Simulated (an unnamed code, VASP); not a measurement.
# Te (Tellurium) in two plane-wave programs, part 2 of 2

Wanted: the spread between two codes on one cell, functional and k mesh. The cell is taken from a series of runs on this material, whose earlier steps may have relaxed, scaled, displaced or heated it; both programs get it as it stands.

VASP 6.6.1 and the unnamed code.

So far: Set-up; VASP: relaxation of cell and atoms, PBE with D3(BJ), pair 1; the unnamed code: relaxation of cell and atoms, PBE with D3(BJ), pair 1; Comparison.

## Step 5: VASP: relaxation of cell and atoms, PBE with D3(BJ), pair 2

Level of this step: PBE with D3(BJ); plane waves and PAW (Te) (VASP).

The relaxed volume is the usual yardstick between codes: in a stiff, nearly cubic crystal its relative difference is about their pressure difference at one cell divided by the bulk modulus.

Input file INCAR:

```
SYSTEM = Te
PREC = Accurate
ENCUT = 500
EDIFF = 1E-07
NELM = 120
ISMEAR = 1
SIGMA = 0.2
LREAL = .FALSE.
ALGO = Normal
GGA = PE
IVDW = 12
NBANDS = 15
LORBIT = 11
LWAVE = .FALSE.
LCHARG = .FALSE.
ISIF = 3
IBRION = 2
NSW = 80
EDIFFG = -0.005
LASPH = .TRUE.
GGA_COMPAT = .FALSE.
NELMIN = 4
KPAR = 2
```

Input file POSCAR:

```
Te
1.0
    4.3167240000      0.0000000000      0.0000000000
   -2.1583620000      3.7383930000      0.0000000000
    0.0000000000      0.0000000000      5.9685770000
Te
3
Direct
    0.2847792136      0.9999998980      0.3333334171
    0.9999998640      0.2847792476      0.6666667505
    0.7152205144      0.7152205484      0.0000000838
```

Input file KPOINTS:

```
Automatic mesh
0
Gamma
15 15 8
0 0 0
```

PAW data sets: Te (PBE family, release 64).

Run with:

```console
mpirun -np 2 vasp_std
```

Numbers of over 12 decimals in the logs are rounded to 6 here.

The log of the run:

```text
[... set-up lines as in an earlier step ...]
 entering main loop
       N       E                     dE             d eps       ncg     rms          rms(c)
DAV:   1     0.726646163352E+02    0.72665E+02   -0.64645E+03  5760   0.936E+02
DAV:   2    -0.478260602517E+01   -0.77447E+02   -0.73691E+02  7818   0.141E+02
DAV:   3    -0.930281655624E+01   -0.45202E+01   -0.44882E+01  6684   0.384E+01
DAV:   4    -0.938104052166E+01   -0.78224E-01   -0.78199E-01  8612   0.593E+00
[...]
DAV:  12    -0.937604973209E+01   -0.23812E-06   -0.74727E-07  7461   0.513E-03    0.345E-03
DAV:  13    -0.937604991292E+01   -0.18083E-06   -0.32780E-07  6711   0.350E-03    0.213E-03
DAV:  14    -0.937604994758E+01   -0.34664E-07   -0.35524E-08  5204   0.117E-03
   1 F= -.10745677E+02 E0= -.10746607E+02  d E =-.107457E+02
[... from here on, the cycles between the ionic steps are left out ...]
   2 F= -.10745703E+02 E0= -.10746637E+02  d E =-.262715E-04
   3 F= -.10745718E+02 E0= -.10746655E+02  d E =-.410586E-04
   4 F= -.10745716E+02 E0= -.10746659E+02  d E =-.387377E-04
   5 F= -.10745724E+02 E0= -.10746663E+02  d E =-.466658E-04
   6 F= -.10745736E+02 E0= -.10746679E+02  d E =-.123266E-04
   7 F= -.10745754E+02 E0= -.10746706E+02  d E =-.303887E-04
[...]
reached required accuracy - stopping structural energy minimisation
```

OUTCAR, selected parts (step 5):

```text
 Edisp (eV)   -1.37281

 Edisp (eV)   -1.37278

  Total       0.00625     0.00625    -0.00165    -0.00000     0.00000     0.00000
  in kB       0.10416     0.10416    -0.02756    -0.00000     0.00000     0.00000
  external pressure =        0.06 kB  Pullay stress =        0.00 kB

 POSITION                                       TOTAL-FORCE (eV/Angst)
 -----------------------------------------------------------------------------------
     -0.92476      3.73266      1.99131         0.003265     -0.000000     -0.000000
      3.69496      1.06546      3.98262        -0.001633      0.002828      0.000000
      1.53991      2.66719      0.00000        -0.001633     -0.002828     -0.000000
 -----------------------------------------------------------------------------------
    total drift:                                0.000348      0.000362     -0.000153

  FREE ENERGIE OF THE ION-ELECTRON SYSTEM (eV)
  ---------------------------------------------------
  free  energy   TOTEN  =       -10.7457538987 eV

  energy  without entropy=      -10.7486096982  energy(sigma->0) =      -10.74670583

[... 2 parts as in an earlier step ...]

[... 2 further parts left out ...]
[key lines of the parts left out:]
E-fermi :   6.6473
```

## Step 6: unnamed code: relaxation of cell and atoms, PBE with D3(BJ), pair 2

The same cell, functional, mesh and smearing now go to the unnamed code, which takes its cutoff from its data sets.

The cell is taken from a series of runs on this material, whose earlier steps may have relaxed, scaled, displaced or heated it; both programs get it as it stands.

Input file input.yaml:

```yaml
crystal:
  lattice:
    - [4.3167242309, 0.0, 0.0]
    - [-2.1583621155, 3.7383928451, 0.0]
    - [0.0, 0.0, 5.9685772918]
  atoms:
    - { symbol: Te, position: [0.2847793073, 0.0, 0.3333333333] }
    - { symbol: Te, position: [0.0, 0.2847793073, 0.6666666667] }
    - { symbol: Te, position: [0.7152206927, 0.7152206927, 0.0] }
kpoints:
  mp_grid: { grid: [15, 15, 8] }
hamiltonian:
  xc: pbe
  dispersion: d3bj
scf:
  occupations: { method: methfessel_paxton, width: 0.2 }
output:
  forces: true
  stress: true
  eigenvalues: true
relax:
  adjacent_minimum: "off"
  f_tol: 0.001
  max_steps: 60
  cell: { stress_tol: 0.01 }
```

Run with:

```console
dft run input.yaml --threads 8 --pin off --max-ram 15360MiB --backend cpu --events-out ev --progress --plain --runs-dir out
```

The log of the run:

```text
[...]
Crystal: 3 atoms, lattice volume = 96.319 Å³
Basis set: ecut = 420 eV, 1897 PW (Γ), exchange–correlation on 60×60×80 points (8 copies of the dense FFT grid, shifted against one another)
Bands: 29, of which v1, the nominal top of the filled ones, is band 24 counted from 1 (23 counted from 0)
Symmetry: 6 space group operations
[...]
k-points: 192 of 1800 (time reversal used)
[...]
--- Relaxed structure (4 steps of the walk, 4 accepted, 1 SCFs on fresh bases) ---
[...]
cell:  # Å, volume = 96.2568 Å³
    - [4.313749, 2.8847617552666593e-11, 0]
    - [-2.156874, 3.735816, 0]
    - [0, 0, 5.972984]
  atoms:
    - { symbol: Te, position: [0.284825, 0, 0.333333] }
    - { symbol: Te, position: [-2.775724484556484e-17, 0.284825, 0.666667] }
    - { symbol: Te, position: [0.715175, 0.715175, 0] }
[key lines of the parts left out:]
SCF converged after 4 iterations
Free energy (F): -20941.186536 eV
Fermi energy:    9.715444 eV
P = ⅓ Tr σ = 0.0032 GPa (0.032 kbar)
```

Elapsed: 22 s, on 8 threads of AMD EPYC 7B13 (Zen 3), shared host; peak memory 0.84 GiB.

## Step 7: Comparison

What differs besides the data sets and the points named for the pairs above, as far as they apply: the data sets hold 48 valence electrons in the unnamed code (on its default PAW (the set named soft_2) files) and 18 in VASP. Total energies have different zeros and are not compared.

Both answers:

| quantity | unnamed code | VASP | difference |
| --- | --- | --- | --- |
| volume (Å³) | 96.26 | 96.11 | +0.15 % |
| edge a after relaxation, in the typed setting (Å) | 4.314 | 4.310 | +0.08 % |
| edge c after relaxation, in the typed setting (Å) | 5.973 | 5.974 | -0.02 % |

## Step 8: Summary of results

```
difference in volume (relaxation of cell and atoms, PBE with D3(BJ), pair 1) : 0.25 %
difference in volume (relaxation of cell and atoms, PBE with D3(BJ), pair 2) : 0.15 %
```

What this shows: The difference in volume is 0.25 % (relaxation of cell and atoms, PBE with D3(BJ), pair 1), within the 1.2 % picked in this series as the mark of a large difference, as far as the stopping tolerances let one tell. The data sets hold unlike numbers of valence electrons (48 in the unnamed code and 18 in VASP), so part of the differences may come from the potentials. 1 further pair of this series is not shown here. How closely two codes agree says nothing of how well the functional describes the real material.

[Lines on the potential files, build, host, timing and source positions are cut from VASP's logs without a mark.]

[Logs are printed without paths, hosts, clocks, repeated set-up lines and the standing remarks that a program may print on its own settings, such as how far it seeks lower states.]

[Hosts, paths, dates, database ids (printed as entryN), source tags and the programs' standing remarks are cut or masked in the printed files.]

[VASP runs that did not converge can be left out without a line of their own.]
